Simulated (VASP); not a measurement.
# MgH2 (I4_1/acd) in VASP: single point with PBEsol

Aim: the single point of MgH2 with PBEsol.

Everything below comes from runs of VASP 6.6.1. Logs are shortened: lines on timing, memory, paths and dates and some standing lists are left out, and cuts for length are marked.

**1. The cell of the first run**

It takes space group I4_1/acd (No. 142, tetragonal). The conventional cell has a = 4.729 Å, b = 4.729 Å, c = 9.458 Å, α = 90.00°, β = 90.00°, γ = 90.00°. Mg (site symmetry 222) has 8 H at 2.02 to 2.07 Å within 2.7 Å. Within 2.7 Å of H (site symmetry 2) lie 4 Mg at 2.02 to 2.07 Å and 6 H at 2.36 to 2.37 Å.

**2. Single point, PBEsol (atoms displaced along a vibrational mode)**

Contents of INCAR:

```
PREC = Accurate ; ENCUT = 520
EDIFF = 1E-7 ; ISMEAR = 1
SIGMA = 0.15 ; LREAL = F
LASPH = T ; NELM = 80
ALGO = Normal ; ISIF = 2
LWAVE = F ; LCHARG = F
GGA = PS ; NBANDS = 20
```

Contents of KPOINTS:

```
regular mesh
0
Gamma
  8 8 8
```

Contents of POSCAR:

```
MgH2
1.0
    0.0000000000      0.0000000000     -4.7289545226
    4.7289545226      0.0000000000      0.0000000000
    2.3644772613     -4.7289545226     -2.3644772613
Mg H
4 8
Direct
    0.0000000000      0.0000000000      0.0000000000
    0.5000000000      0.5000000000      0.0000000000
    0.7500000000      0.2500000000      0.5000000000
    0.2500000000      0.7500000000      0.5000000000
    0.3834585292      0.3750000000      0.7500000000
    0.8665414708      0.8750000000      0.7500000000
    0.1250000000      0.6334585292      0.2500000000
    0.6250000000      0.1165414708      0.2500000000
    0.6250000000      0.6165414708      0.2500000000
    0.1250000000      0.1334585292      0.2500000000
    0.3665414708      0.8750000000      0.7500000000
    0.8834585292      0.3750000000      0.7500000000
```

Potentials or basis: VASP PAW PBE potentials, release 64 (Mg, H).

The run is started by

```sh
$ cat potpaw_PBE.64/Mg/POTCAR potpaw_PBE.64/H/POTCAR > POTCAR
$ mpirun -np 1 vasp_std > vasp.out
```

OUTCAR:

```text
PREC = Accurate
   ENCUT = 520
   EDIFF = 1E-7
   ISMEAR = 1
   LREAL = F
   LASPH = T
   NELM = 80
   ISIF = 2
   GGA = PS

 ion  position               nearest neighbor table
   1  0.000  0.000  0.000-   7 2.02   8 2.02  11 2.02  12 2.02   9 2.07  10 2.07   5 2.07   6 2.07
                             4 3.34   2 3.34   3 3.34   3 3.34   4 3.34   2 3.34   2 3.34   2 3.34
   2  0.500  0.500  0.000-   5 2.02   6 2.02   9 2.02  10 2.02   7 2.07   8 2.07  11 2.07  12 2.07
                             4 3.34   1 3.34   3 3.34   3 3.34   4 3.34   1 3.34   1 3.34   1 3.34
   3  0.750  0.250  0.500-   5 2.02   6 2.02   9 2.02  10 2.02   7 2.07   8 2.07  11 2.07  12 2.07
                             4 3.34   1 3.34   2 3.34   1 3.34   2 3.34   4 3.34   4 3.34   4 3.34
   4  0.250  0.750  0.500-   7 2.02   8 2.02  11 2.02  12 2.02   9 2.07  10 2.07   5 2.07   6 2.07
                             3 3.34   1 3.34   2 3.34   1 3.34   2 3.34   3 3.34   3 3.34   3 3.34
   5  0.383  0.375  0.750-   2 2.02   3 2.02   1 2.07   4 2.07
   6  0.867  0.875  0.750-   2 2.02   3 2.02   1 2.07   4 2.07
   7  0.125  0.633  0.250-   1 2.02   4 2.02   3 2.07   2 2.07
   8  0.625  0.117  0.250-   1 2.02   4 2.02   3 2.07   2 2.07
   9  0.625  0.617  0.250-   2 2.02   3 2.02   1 2.07   4 2.07
  10  0.125  0.133  0.250-   2 2.02   3 2.02   1 2.07   4 2.07
  11  0.367  0.875  0.750-   1 2.02   4 2.02   3 2.07   2 2.07
  12  0.883  0.375  0.750-   1 2.02   4 2.02   3 2.07   2 2.07

  LATTYP: Found a body centered tetragonal cell.
 ALAT       =     4.7289545226
 C/A-ratio  =     2.0000000000

  Lattice vectors:

 A1 = (  -2.3644772613,   4.7289545226,  -2.3644772613)
 A2 = (   2.3644772613,   4.7289545226,   2.3644772613)
 A3 = (   2.3644772613,  -4.7289545226,  -2.3644772613)

Analysis of symmetry for initial positions (statically):
=====================================================================
 Subroutine PRICEL returns:
 Original cell was already a primitive cell.

 Routine SETGRP: Setting up the symmetry group for a
 body centered tetragonal supercell.

 Subroutine GETGRP returns: Found 16 space group operations
 (whereof  4 operations were pure point group operations)
 out of a pool of 16 trial point group operations.

The static configuration has the point symmetry D_2 .
 The point group associated with its full space group is D_4h.

Analysis of symmetry for dynamics (positions and initial velocities):
=====================================================================
 Subroutine PRICEL returns:
 Original cell was already a primitive cell.

 Routine SETGRP: Setting up the symmetry group for a
 body centered tetragonal supercell.

 Subroutine GETGRP returns: Found 16 space group operations
 (whereof  4 operations were pure point group operations)
 out of a pool of 16 trial point group operations.

The dynamic configuration has the point symmetry D_2 .
 The point group associated with its full space group is D_4h.

 Subroutine INISYM returns: Found 16 space group operations
 (whereof  4 operations are pure point group operations),
 and found     1 'primitive' translations

----------------------------------------------------------------------------------------

                                     Primitive cell

  volume of cell :     105.7537

  direct lattice vectors                    reciprocal lattice vectors
     0.000000000  0.000000000 -4.728954523     0.000000000  0.105731615 -0.211463230
     4.728954523  0.000000000  0.000000000     0.211463230  0.105731615  0.000000000
     2.364477261 -4.728954523 -2.364477261     0.000000000 -0.211463230  0.000000000

  length of vectors
     4.728954523  4.728954523  5.791762799     0.236423079  0.236423079  0.211463230

  position of ions in fractional coordinates (direct lattice)
     0.000000000  0.000000000  0.000000000
     0.500000000  0.500000000  0.000000000
     0.750000000  0.250000000  0.500000000
     0.250000000  0.750000000  0.500000000
     0.383458529  0.375000000  0.750000000
     0.866541471  0.875000000  0.750000000
     0.125000000  0.633458529  0.250000000
     0.625000000  0.116541471  0.250000000
     0.625000000  0.616541471  0.250000000
     0.125000000  0.133458529  0.250000000
     0.366541471  0.875000000  0.750000000
     0.883458529  0.375000000  0.750000000

  ion indices of the primitive-cell ions
   primitive index   ion index
                 1           1
                 2           2
                 3           3
                 4           4
                 5           5
                 6           6
                 7           7
                 8           8
                 9           9
                10          10
                11          11
                12          12

----------------------------------------------------------------------------------------

 KPOINTS: regular mesh

Automatic generation of k-mesh.
 Grid dimensions read from file:
 generate k-points for:    8    8    8

 Generating k-lattice:

  Cartesian coordinates                     Fractional coordinates (reciprocal lattice)
     0.000000000  0.013216452 -0.026432904     0.125000000  0.000000000  0.000000000
     0.026432904  0.013216452  0.000000000     0.000000000  0.125000000  0.000000000
     0.000000000 -0.026432904  0.000000000     0.000000000  0.000000000  0.125000000

  Length of vectors
     0.029552885  0.029552885  0.026432904

  Shift w.r.t. Gamma in fractional coordinates (k-lattice)
     0.000000000  0.000000000  0.000000000

 Subroutine IBZKPT returns following result:
 ===========================================

 Found     59 irreducible k-points:

 Following reciprocal coordinates:
            Coordinates               Weight
  0.000000  0.000000  0.000000      1.000000
  0.125000  0.000000  0.000000      8.000000
  0.250000  0.000000  0.000000      8.000000
  0.375000  0.000000  0.000000      8.000000
  0.500000  0.000000  0.000000      4.000000
  0.125000  0.125000  0.000000      8.000000
[... 16 lines left out ...]
  0.250000  0.000000  0.125000      4.000000
  0.375000  0.000000  0.125000      8.000000
 [... further k-points ...]
   k-points           NKPTS =     59   k-points in BZ     NKDIM =     59   number of bands    NBANDS=     20
   number of dos      NEDOS =    301   number of ions     NIONS =     12
   total plane-waves  NPLWV =  62208
   dimension x,y,z NGX =    36 NGY =   36 NGZ =   48
   dimension x,y,z NGXF=    72 NGYF=   72 NGZF=   96
   ions per type =               4   8
   NGX,Y,Z   is equivalent  to a cutoff of  12.66, 12.66, 13.78 a.u.
   NGXF,Y,Z  is equivalent  to a cutoff of  25.31, 25.31, 27.56 a.u.
 SYSTEM =  unknown system
   PREC   = accura    normal or accurate (medium, high low for compatibility)
   ISTART =      0    job   : 0-new  1-cont  2-samecut
   ICHARG =      2    charge: 1-file 2-atom 10-const
   ISPIN  =      1    spin polarized calculation?
   LNONCOLLINEAR =      F non collinear calculations
   LSORBIT =      F    spin-orbit coupling
   LASPH  =      T    aspherical Exc in radial PAW
   ENCUT  =  520.0 eV  38.22 Ry    6.18 a.u.   8.79  8.79 10.77*2*pi/ulx,y,z
   NELM   =     80;   NELMIN=  2; NELMDL= -5     # of ELM steps
   EDIFF  = 0.1E-06   stopping-criterion for ELM
   LREAL  =      F    real-space projection
   EDIFFG = 0.1E-05   stopping-criterion for IOM
   NSW    =      0    number of steps for IOM
   IBRION =     -1    ionic relax: 0-MD 1-quasi-New 2-CG
   NFREE  =      0    steps in history (QN), initial steepest desc. (CG)
   ISIF   =      2    stress and relaxation
   ISYM   =      2    0-nonsym 1-usesym 2-fastsym
   POTIM  = 0.5000    time-step for ionic-motion
   TEBEG  =    0.0;   TEEND  =   0.0 temperature during run
   PSTRESS=    0.0 pullay stress
   NELECT =      16.0000    total number of electrons
   NUPDOWN=      -1.0000    fix difference up-down
   EMIN   =  10.00;   EMAX   =-10.00  energy-range for DOS
   EFERMI =   0.00;   METHOD = LEGACY
   ISMEAR =     1;   SIGMA  =   0.15  broadening in eV -4-tet -1-fermi 0-gaus
   EFERMI_NEDOS =   21; number of points for ismear=-14 and -15
   IALGO  =     38    algorithm
   IMIX   =      4    mixing-type and parameters
     AMIX     =   0.40;   BMIX     =  1.00
     AMIX_MAG =   1.60;   BMIX_MAG =  1.00
  volume/ion in A,a.u.               =       8.81        59.47
  Fermi-wavevector in a.u.,A,eV,Ry     =   0.872334  1.648473 10.353590  0.760967
  Thomas-Fermi vector in A             =   1.991569
   LORBIT       =      0    0 simple, 1 ext, 2 COOP (PROOUT), +10 PAW based schemes
   GGA     = PS    functional components
   LHFCALC =     F    Hartree Fock is set to
   AEXX    =    0.0000 exact exchange contribution
   IVDW    =     0    specifies the selected vdW correction
   LEPSILON=     F    determine dielectric tensor
   LRPA    =     F    only Hartree local field effects (RPA)
 non-spin polarized calculation
 Methfessel and Paxton  Order N= 1 SIGMA  =   0.15
  energy-cutoff  :      520.00
  volume of cell :      105.75
 maximum number of plane-waves:      2897
   NGX = 17   NGY = 17   NGZ = 21

 number of electron      15.9999999 magnetization

 Free energy of the ion-electron system (eV)
  ---------------------------------------------------
  ext. energy  EPLUGINS =         0.00000000
  ---------------------------------------------------
  free energy    TOTEN  =       -34.40770668 eV

  energy without entropy =      -34.40663635  energy(sigma->0) =      -34.40734990

 E-fermi :   3.0242     XC(G=0):  -9.1833

 val. band max:        2.9493258383   @ k =  -0.1250   0.0000   0.2500
 cond. band min:       3.0263138682   @ k =  -0.2500   0.1250   0.0000
 fundamental gap:      0.0769880298
 Fermi energy:         3.0241831921

 k-point     1 :       0.0000    0.0000    0.0000
  band No.  band energies     occupation
      1      -7.1082      2.00000
      2      -2.7408      2.00000
      3      -1.4542      2.00000
      4      -1.4542      2.00000
      5      -1.4488      2.00000
      6      -1.4488      2.00000
[... 12 lines left out ...]
     19      12.3250      0.00000
[... 513 lines left out ...]
      4      -2.0957      2.00000
      5      -0.9975      2.00000
      6      -0.7764      2.00000
[... 12 lines left out ...]
     19      10.9063      0.00000
     20      11.9440      0.00000

 [... further k-points ...]
[... 5 lines left out ...]
  --------------------------------------------------------------------------------------
  -------------------------------------------------------------------------------------
  Total       -0.2278114     -0.2670513     -0.2278114      0.0000000     -0.0000000      0.0000000
  in kB       -3.4513622     -4.0458511     -3.4513622      0.0000000     -0.0000000      0.0000000
  external PRESSURE =      -3.6495252 kB  Pullay stress =       0.0000000 kB

 VOLUME and BASIS-vectors are now :
 -----------------------------------------------------------------------------
  energy-cutoff  :      520.00
  volume of cell :      105.75
      direct lattice vectors                 reciprocal lattice vectors
     0.000000000  0.000000000 -4.728954523     0.000000000  0.105731615 -0.211463230
     4.728954523  0.000000000  0.000000000     0.211463230  0.105731615  0.000000000
     2.364477261 -4.728954523 -2.364477261     0.000000000 -0.211463230  0.000000000

 POSITION                                       TOTAL-FORCE (eV/Angst)
 -----------------------------------------------------------------------------------
      0.00000      0.00000      0.00000        -0.000000     -0.000000      0.000000
      2.36448      0.00000     -2.36448        -0.000000     -0.000000      0.000000
      2.36448     -2.36448     -4.72895        -0.000000     -0.000000     -0.000000
      4.72895     -2.36448     -2.36448        -0.000000     -0.000000     -0.000000
      3.54672     -3.54672     -3.58672        -0.000000     -0.000000     -0.048044
      5.91119     -3.54672     -5.87119        -0.000000      0.000000      0.048044
      3.58672     -1.18224     -1.18224         0.048044     -0.000000      0.000000
      1.14224     -1.18224     -3.54672        -0.048044     -0.000000      0.000000
      3.50672     -1.18224     -3.54672        -0.048044     -0.000000     -0.000000
      1.22224     -1.18224     -1.18224         0.048044      0.000000      0.000000
      5.91119     -3.54672     -3.50672         0.000000      0.000000      0.048044
      3.54672     -3.54672     -5.95119        -0.000000     -0.000000     -0.048044
 -----------------------------------------------------------------------------------
    total drift:                                0.000000     -0.000000     -0.000000

  FREE ENERGIE OF THE ION-ELECTRON SYSTEM (eV)
  ---------------------------------------------------
  free  energy   TOTEN  =       -34.4077066764 eV

  energy  without entropy=      -34.4066363513  energy(sigma->0) =      -34.40734990
```

It took 42 s on 1 thread of Intel Xeon 6975P-C (Granite Rapids), shared host; peak memory 0.29 GiB.

Results:

```
Free energy            : -34.4077 eV
Pressure               : -0.4 GPa
Largest force          : 0.048 eV/Å
Band gap on the k mesh : zero (bands 8 and 9 overlap by 0.68 eV)
```

Forces on the atoms (eV/Å):
```
Mg   0.000  0.000  0.000
Mg   0.000  0.000  0.000
Mg   0.000  0.000  0.000
Mg   0.000  0.000  0.000
H    0.000  0.000 -0.048
H    0.000  0.000  0.048
H    0.048  0.000  0.000
H   -0.048  0.000  0.000
H   -0.048  0.000  0.000
H    0.048  0.000  0.000
H    0.000  0.000  0.048
H    0.000  0.000 -0.048
```

Levels at points of the mesh, in eV from the Fermi level:
```csv
k point,band 4,band 5,band 6,band 7,band 8,band 9,band 10,band 11,band 12,band 13
"(0.00, 0.00, 0.00)",-4.48,-4.47,-4.47,-2.31,-0.53,0.60,0.81,1.33,1.44,1.46
"(0.50, 0.00, 0.00)",-5.56,-4.14,-4.14,-1.83,-1.83,1.46,1.46,3.02,3.02,4.47
"(0.50, 0.50, 0.00)",-5.78,-5.71,-5.71,-3.18,-3.18,2.67,2.67,6.24,6.24,6.74
"(0.00, 0.00, 0.50)",-5.76,-2.30,-2.30,-1.07,-1.07,-0.45,-0.45,4.64,4.64,4.64
```

Caveat: the cell differs from its parent crystal (atoms displaced along a vibrational mode); the PAW data sets were made with another functional, which shifts forces and pressure a little.

The gap in the log of VASP goes by the Fermi energy; the results here count the filled bands.